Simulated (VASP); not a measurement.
# PdAu3 (Pm-3m) in VASP: further runs

PdAu3 is run at these levels: PBEsol; tasks: single point, relaxation of cell and atoms.

Program: VASP 6.6.1. These are calculated values, not measurements. Logs are shortened: lines on timing, memory, paths and dates and some standing lists are left out, and cuts for length are marked.

## (1) The cell of the first run

The structure is cubic, space group Pm-3m (No. 221). The conventional cell has a = 4.027 Å, b = 4.027 Å, c = 4.027 Å, α = 90.00°, β = 90.00°, γ = 90.00°. Pd (site symmetry m-3m) has 12 Au at 2.85 Å within 3.8 Å. Au (site symmetry 4/mmm) has 4 Pd at 2.85 Å and 8 Au at 2.85 Å within 3.8 Å.

## (2) Single point, PBEsol

Input file INCAR:

```
SYSTEM = PdAu3
PREC = Accurate ; ENCUT = 500
EDIFF = 1E-6 ; ISMEAR = -1
SIGMA = 0.1 ; LREAL = .FALSE.
LASPH = .TRUE. ; NELM = 120
ALGO = Normal ; ISIF = 2
LWAVE = .FALSE. ; LCHARG = .TRUE.
GGA = PS ; LELF = .TRUE.
LVHAR = .TRUE. ; NBANDS = 30
GGA_COMPAT = .FALSE.
```

Input file KPOINTS:

```
regular mesh
0
G
  6 6 6
  0 0 0
```

Input file POSCAR:

```
PdAu3
1.0
    4.0265771355      0.0000000000      0.0000000000
    0.0000000000      4.0265771355      0.0000000000
    0.0000000000      0.0000000000      4.0265771355
Pd Au
1 3
Direct
    0.0000000000      0.0000000000      0.0000000000
    0.0000000000      0.5000000000      0.5000000000
    0.5000000000      0.0000000000      0.5000000000
    0.5000000000      0.5000000000      0.0000000000
```

Potentials or basis: VASP PAW PBE potentials, release 64 (Pd, Au).

Run with:

```bash
$ cat potpaw_PBE.64/Pd/POTCAR potpaw_PBE.64/Au/POTCAR > POTCAR
$ mpirun -np 1 vasp_std > vasp.out
```

OUTCAR:

```text
SYSTEM = PdAu3
   PREC = Accurate
   ENCUT = 500
   EDIFF = 1E-6
   ISMEAR = -1
   LREAL = .FALSE.
   LASPH = .TRUE.
   NELM = 120
   ISIF = 2
   GGA = PS

 ion  position               nearest neighbor table
   1  0.000  0.000  0.000-   2 2.85   3 2.85   4 2.85   2 2.85   3 2.85   2 2.85   4 2.85   2 2.85
                             3 2.85   4 2.85   3 2.85   4 2.85
   2  0.000  0.500  0.500-   1 2.85   3 2.85   4 2.85   1 2.85   4 2.85   1 2.85   3 2.85   1 2.85
                             3 2.85   4 2.85   4 2.85   3 2.85
   3  0.500  0.000  0.500-   1 2.85   2 2.85   4 2.85   1 2.85   4 2.85   2 2.85   4 2.85   4 2.85
                             1 2.85   2 2.85   1 2.85   2 2.85
   4  0.500  0.500  0.000-   1 2.85   2 2.85   3 2.85   2 2.85   3 2.85   1 2.85   3 2.85   3 2.85
                             1 2.85   2 2.85   2 2.85   1 2.85

  LATTYP: Found a simple cubic cell.
 ALAT       =     4.0265771355

  Lattice vectors:

 A1 = (   4.0265771355,   0.0000000000,   0.0000000000)
 A2 = (   0.0000000000,   4.0265771355,   0.0000000000)
 A3 = (   0.0000000000,   0.0000000000,   4.0265771355)

Analysis of symmetry for initial positions (statically):
=====================================================================
 Subroutine PRICEL returns:
 Original cell was already a primitive cell.

 Routine SETGRP: Setting up the symmetry group for a
 simple cubic supercell.

 Subroutine GETGRP returns: Found 48 space group operations
 (whereof 48 operations were pure point group operations)
 out of a pool of 48 trial point group operations.

The static configuration has the point symmetry O_h .

Analysis of symmetry for dynamics (positions and initial velocities):
=====================================================================
 Subroutine PRICEL returns:
 Original cell was already a primitive cell.

 Routine SETGRP: Setting up the symmetry group for a
 simple cubic supercell.

 Subroutine GETGRP returns: Found 48 space group operations
 (whereof 48 operations were pure point group operations)
 out of a pool of 48 trial point group operations.

The dynamic configuration has the point symmetry O_h .

 Subroutine INISYM returns: Found 48 space group operations
 (whereof 48 operations are pure point group operations),
 and found     1 'primitive' translations

----------------------------------------------------------------------------------------

                                     Primitive cell

  volume of cell :      65.2842

  direct lattice vectors                    reciprocal lattice vectors
     4.026577136  0.000000000  0.000000000     0.248349893  0.000000000  0.000000000
     0.000000000  4.026577136  0.000000000     0.000000000  0.248349893  0.000000000
     0.000000000  0.000000000  4.026577136     0.000000000  0.000000000  0.248349893

  length of vectors
     4.026577136  4.026577136  4.026577136     0.248349893  0.248349893  0.248349893

  position of ions in fractional coordinates (direct lattice)
     0.000000000  0.000000000  0.000000000
     0.000000000  0.500000000  0.500000000
     0.500000000  0.000000000  0.500000000
     0.500000000  0.500000000  0.000000000

  ion indices of the primitive-cell ions
   primitive index   ion index
                 1           1
                 2           2
                 3           3
                 4           4

----------------------------------------------------------------------------------------

 KPOINTS: regular mesh

Automatic generation of k-mesh.
 Grid dimensions read from file:
 generate k-points for:    6    6    6

 Generating k-lattice:

  Cartesian coordinates                     Fractional coordinates (reciprocal lattice)
     0.041391649  0.000000000  0.000000000     0.166666667  0.000000000  0.000000000
     0.000000000  0.041391649  0.000000000     0.000000000  0.166666667  0.000000000
     0.000000000  0.000000000  0.041391649     0.000000000  0.000000000  0.166666667

  Length of vectors
     0.041391649  0.041391649  0.041391649

  Shift w.r.t. Gamma in fractional coordinates (k-lattice)
     0.000000000  0.000000000  0.000000000

 Subroutine IBZKPT returns following result:
 ===========================================

 Found     20 irreducible k-points:

 Following reciprocal coordinates:
            Coordinates               Weight
  0.000000  0.000000  0.000000      1.000000
  0.166667  0.000000  0.000000      6.000000
  0.333333  0.000000  0.000000      6.000000
  0.500000  0.000000  0.000000      3.000000
  0.166667  0.166667  0.000000     12.000000
  0.333333  0.166667  0.000000     24.000000
[... 12 lines left out ...]
  0.500000  0.500000  0.333333      6.000000
  0.500000  0.500000  0.500000      1.000000
   k-points           NKPTS =     20   k-points in BZ     NKDIM =     20   number of bands    NBANDS=     30
   number of dos      NEDOS =    301   number of ions     NIONS =      4
   total plane-waves  NPLWV =  27000
   dimension x,y,z NGX =    30 NGY =   30 NGZ =   30
   dimension x,y,z NGXF=    60 NGYF=   60 NGZF=   60
   ions per type =               1   3
   NGX,Y,Z   is equivalent  to a cutoff of  12.39, 12.39, 12.39 a.u.
   NGXF,Y,Z  is equivalent  to a cutoff of  24.77, 24.77, 24.77 a.u.
 SYSTEM =  PdAu3
   PREC   = accura    normal or accurate (medium, high low for compatibility)
   ISTART =      0    job   : 0-new  1-cont  2-samecut
   ICHARG =      2    charge: 1-file 2-atom 10-const
   ISPIN  =      1    spin polarized calculation?
   LNONCOLLINEAR =      F non collinear calculations
   LSORBIT =      F    spin-orbit coupling
   LASPH  =      T    aspherical Exc in radial PAW
   ENCUT  =  500.0 eV  36.75 Ry    6.06 a.u.   7.34  7.34  7.34*2*pi/ulx,y,z
   NELM   =    120;   NELMIN=  2; NELMDL= -5     # of ELM steps
   EDIFF  = 0.1E-05   stopping-criterion for ELM
   LREAL  =      F    real-space projection
   EDIFFG = 0.1E-04   stopping-criterion for IOM
   NSW    =      0    number of steps for IOM
   IBRION =     -1    ionic relax: 0-MD 1-quasi-New 2-CG
   NFREE  =      0    steps in history (QN), initial steepest desc. (CG)
   ISIF   =      2    stress and relaxation
   ISYM   =      2    0-nonsym 1-usesym 2-fastsym
   POTIM  = 0.5000    time-step for ionic-motion
   TEBEG  =    0.0;   TEEND  =   0.0 temperature during run
   PSTRESS=    0.0 pullay stress
   NELECT =      43.0000    total number of electrons
   NUPDOWN=      -1.0000    fix difference up-down
   EMIN   =  10.00;   EMAX   =-10.00  energy-range for DOS
   EFERMI =   0.00;   METHOD = LEGACY
   ISMEAR =    -1;   SIGMA  =   0.10  broadening in eV -4-tet -1-fermi 0-gaus
   EFERMI_NEDOS =   21; number of points for ismear=-14 and -15
   IALGO  =     38    algorithm
   IMIX   =      4    mixing-type and parameters
     AMIX     =   0.40;   BMIX     =  1.00
     AMIX_MAG =   1.60;   BMIX_MAG =  1.00
  volume/ion in A,a.u.               =      16.32       110.14
  Fermi-wavevector in a.u.,A,eV,Ry     =   1.424388  2.691703 27.604603  2.028881
  Thomas-Fermi vector in A             =   2.544884
   LORBIT       =      0    0 simple, 1 ext, 2 COOP (PROOUT), +10 PAW based schemes
   GGA     = PS    functional components
   LHFCALC =     F    Hartree Fock is set to
   AEXX    =    0.0000 exact exchange contribution
   IVDW    =     0    specifies the selected vdW correction
   LEPSILON=     F    determine dielectric tensor
   LRPA    =     F    only Hartree local field effects (RPA)
 non-spin polarized calculation
  energy-cutoff  :      500.00
  volume of cell :       65.28
 maximum number of plane-waves:      1675
 NGX is ok and might be reduce to    30
   NGX = 15   NGY = 15   NGZ = 15

 number of electron      42.9999998 magnetization

 Free energy of the ion-electron system (eV)
  ---------------------------------------------------
  ext. energy  EPLUGINS =         0.00000000
  ---------------------------------------------------
  free energy    TOTEN  =       -18.07328465 eV

  energy without entropy =      -18.03103636  energy(sigma->0) =      -18.05216050

 E-fermi :   9.2069     XC(G=0): -13.0433

 val. band max:        9.1786109749   @ k =   0.3333   0.1667   0.1667
 cond. band min:       9.3366288827   @ k =   0.5000   0.5000   0.3333
 fundamental gap:      0.1580179078
 Fermi energy:         9.2068752720

 k-point     1 :       0.0000    0.0000    0.0000
  band No.  band energies     occupation
      1      -0.0623      2.00000
      2       2.4155      2.00000
      3       2.8180      2.00000
      4       2.8180      2.00000
      5       2.9246      2.00000
      6       2.9246      2.00000
[... 22 lines left out ...]
     29      20.1004      0.00000
     30      20.1004      0.00000

 k-point     2 :       0.1667    0.0000    0.0000
  band No.  band energies     occupation
      1       0.2610      2.00000
      2       2.6013      2.00000
      3       2.9323      2.00000
      4       3.0332      2.00000
      5       3.0565      2.00000
      6       3.1076      2.00000
[... 22 lines left out ...]
     29      19.7005      0.00000
     30      19.8117      0.00000

 k-point     3 :       0.3333    0.0000    0.0000
  band No.  band energies     occupation
      1       1.1468      2.00000
      2       2.9846      2.00000
      3       3.1935      2.00000
      4       3.3170      2.00000
      5       3.6464      2.00000
      6       3.6464      2.00000
[... 22 lines left out ...]
     29      19.4450      0.00000
     30      19.7577      0.00000

 k-point     4 :       0.5000    0.0000    0.0000
  band No.  band energies     occupation
      1       1.9509      2.00000
      2       2.9403      2.00000
      3       3.4345      2.00000
      4       3.5387      2.00000
      5       4.1283      2.00000
      6       4.3431      2.00000
[... 484 lines left out ...]
     29      24.0503      0.00000
     30      24.2277      0.00000

 k-point    19 :       0.5000    0.5000    0.3333
  band No.  band energies     occupation
      1       2.5131      2.00000
      2       2.5131      2.00000
      3       2.5417      2.00000
      4       2.9169      2.00000
      5       4.7012      2.00000
      6       4.7012      2.00000
[... 22 lines left out ...]
     29      24.0932      0.00000
     30      24.2589      0.00000

 k-point    20 :       0.5000    0.5000    0.5000
  band No.  band energies     occupation
      1       2.3414      2.00000
      2       2.3414      2.00000
      3       2.3414      2.00000
      4       2.7334      2.00000
      5       4.7355      2.00000
      6       4.7355      2.00000
[... 22 lines left out ...]
     29      23.8333      0.00000
     30      24.0370      0.00000

------------------------ aborting loop because EDIFF is reached ----------------------------------------

  FORCE on cell =-STRESS in cart. coord.  units (eV):
  Direction    XX          YY          ZZ          XY          YZ          ZX
  --------------------------------------------------------------------------------------
  -------------------------------------------------------------------------------------
  Total       -0.0782436     -0.0782436     -0.0782436      0.0000000      0.0000000      0.0000000
  in kB       -1.9202220     -1.9202220     -1.9202220      0.0000000      0.0000000      0.0000000
  external PRESSURE =      -1.9202220 kB  Pullay stress =       0.0000000 kB

 VOLUME and BASIS-vectors are now :
 -----------------------------------------------------------------------------
  energy-cutoff  :      500.00
  volume of cell :       65.28
      direct lattice vectors                 reciprocal lattice vectors
     4.026577136  0.000000000  0.000000000     0.248349893  0.000000000  0.000000000
     0.000000000  4.026577136  0.000000000     0.000000000  0.248349893  0.000000000
     0.000000000  0.000000000  4.026577136     0.000000000  0.000000000  0.248349893

 POSITION                                       TOTAL-FORCE (eV/Angst)
 -----------------------------------------------------------------------------------
      0.00000      0.00000      0.00000         0.000000      0.000000      0.000000
      0.00000      2.01329      2.01329         0.000000      0.000000      0.000000
      2.01329      0.00000      2.01329         0.000000      0.000000      0.000000
      2.01329      2.01329      0.00000         0.000000      0.000000      0.000000
 -----------------------------------------------------------------------------------
    total drift:                                0.000000      0.000000     -0.000000

  FREE ENERGIE OF THE ION-ELECTRON SYSTEM (eV)
  ---------------------------------------------------
  free  energy   TOTEN  =       -18.0732846498 eV

  energy  without entropy=      -18.0310363597  energy(sigma->0) =      -18.05216050
```

Run time: 35 s. Hardware: 1 thread of Intel Xeon 8259CL, shared host; peak memory 0.18 GiB.

What came out:

- Free energy: -18.0733 eV
- Pressure: -0.2 GPa
- Band gap on the k mesh: zero (an odd number of electrons rules out a gap without spin polarisation)

Levels at points of the mesh, in eV from the Fermi level:
| k point | band 19 | band 20 | band 21 | band 22 | band 23 | band 24 |
| --- | --- | --- | --- | --- | --- | --- |
| (0.00, 0.00, 0.00) | -0.24 | -0.24 | -0.24 | 1.72 | 1.72 | 1.72 |
| (0.50, 0.00, 0.00) | -1.45 | -1.19 | -1.17 | -0.25 | 5.52 | 6.89 |
| (0.50, 0.50, 0.00) | -1.65 | -1.65 | 0.32 | 0.32 | 0.88 | 1.38 |
| (0.50, 0.50, 0.50) | -0.76 | -0.61 | -0.61 | -0.21 | -0.21 | -0.21 |

Caveat: the PAW data sets were made with another functional, which shifts forces and pressure a little; spin-orbit coupling is left out, which moves the levels of the heavy elements.

## (3) Relaxation of cell and atoms, PBEsol

This run uses another cell than the first one, of 16.87 Å³/atom.

Input file INCAR:

```
PREC = Accurate ; ENCUT = 500
EDIFF = 1E-7 ; ISMEAR = -1
SIGMA = 0.1 ; LREAL = F
LASPH = T ; NELM = 120
ALGO = Normal ; ISIF = 3
LWAVE = F ; LCHARG = F
GGA = PS ; IBRION = 2
NSW = 80 ; EDIFFG = -0.02
GGA_COMPAT = F ; NELMIN = 4
```

Input file KPOINTS:

```
Automatic mesh
0
Gamma
  6 6 6
```

Input file POSCAR:

```
PdAu3
1.0
    4.0710830000      0.0000000000      0.0000000000
    0.0000000000      4.0710830000      0.0000000000
    0.0000000000      0.0000000000      4.0710830000
Pd Au
1 3
Direct
    0.0000000000      0.0000000000      0.0000000000
    0.0000000000      0.5000000000      0.5000000000
    0.5000000000      0.0000000000      0.5000000000
    0.5000000000      0.5000000000      0.0000000000
```

Potentials or basis: VASP PAW PBE potentials, release 64 (Pd, Au).

Run with:

```bash
$ cat potpaw_PBE.64/Pd/POTCAR potpaw_PBE.64/Au/POTCAR > POTCAR
$ mpirun -np 1 vasp_std > vasp.out
```

Run time: 78 s. Hardware: 1 thread of Intel Xeon 8259CL, shared host; peak memory 0.19 GiB.

Results (log left out):

* Free energy: -18.0750 eV
* Relaxed volume: 16.31 Å³/atom
* Relaxed cell: a = 4.026 Å, b = 4.026 Å, c = 4.026 Å, α = 90.00°, β = 90.00°, γ = 90.00°
* Space group after relaxing (to 0.1 Å): Pm-3m (No. 221)
* Energy gained by relaxing: 10.4 meV/atom
* Ionic steps: 3
* Pressure after relaxing: -0.1 GPa
* Band gap on the k mesh: zero (an odd number of electrons rules out a gap without spin polarisation)

The path:
```
step  energy change (eV)  largest force (eV/Å)  pressure (GPa)  volume (Å³)
   1              0.0000                0.0000           -5.64        67.47
   2              0.0702                0.0000           11.30        61.83
   3             -0.0416                0.0000           -0.08        65.23
```

Final structure:
```yaml
crystal:
  lattice:
    - [4.02557, 0.00000, 0.00000]
    - [0.00000, 4.02557, 0.00000]
    - [0.00000, 0.00000, 4.02557]
  atoms:
    - { symbol: Pd, position: [0.00000, 0.00000, 0.00000] }
    - { symbol: Au, position: [0.00000, 0.50000, 0.50000] }
    - { symbol: Au, position: [0.50000, 0.00000, 0.50000] }
    - { symbol: Au, position: [0.50000, 0.50000, 0.00000] }
```

Levels at points of the mesh, in eV from the Fermi level:
```tsv
k point	band 17	band 18	band 19	band 20	band 21	band 22	band 23	band 24	band 25
(0.00, 0.00, 0.00)	-0.71	-0.71	-0.24	-0.24	-0.24	1.72	1.72	1.72	6.61
(0.50, 0.00, 0.00)	-1.91	-1.91	-1.45	-1.19	-1.17	-0.25	5.53	6.90	6.90
(0.50, 0.50, 0.00)	-2.77	-1.66	-1.65	-1.65	0.32	0.32	0.88	1.38	9.20
(0.50, 0.50, 0.50)	-0.76	-0.76	-0.76	-0.61	-0.61	-0.21	-0.21	-0.21	3.86
```

Caveat: the PAW data sets were made with another functional, which shifts forces and pressure a little; spin-orbit coupling is left out, which moves the levels of the heavy elements.

The gap in the log of VASP goes by the Fermi energy; the results here count the filled bands.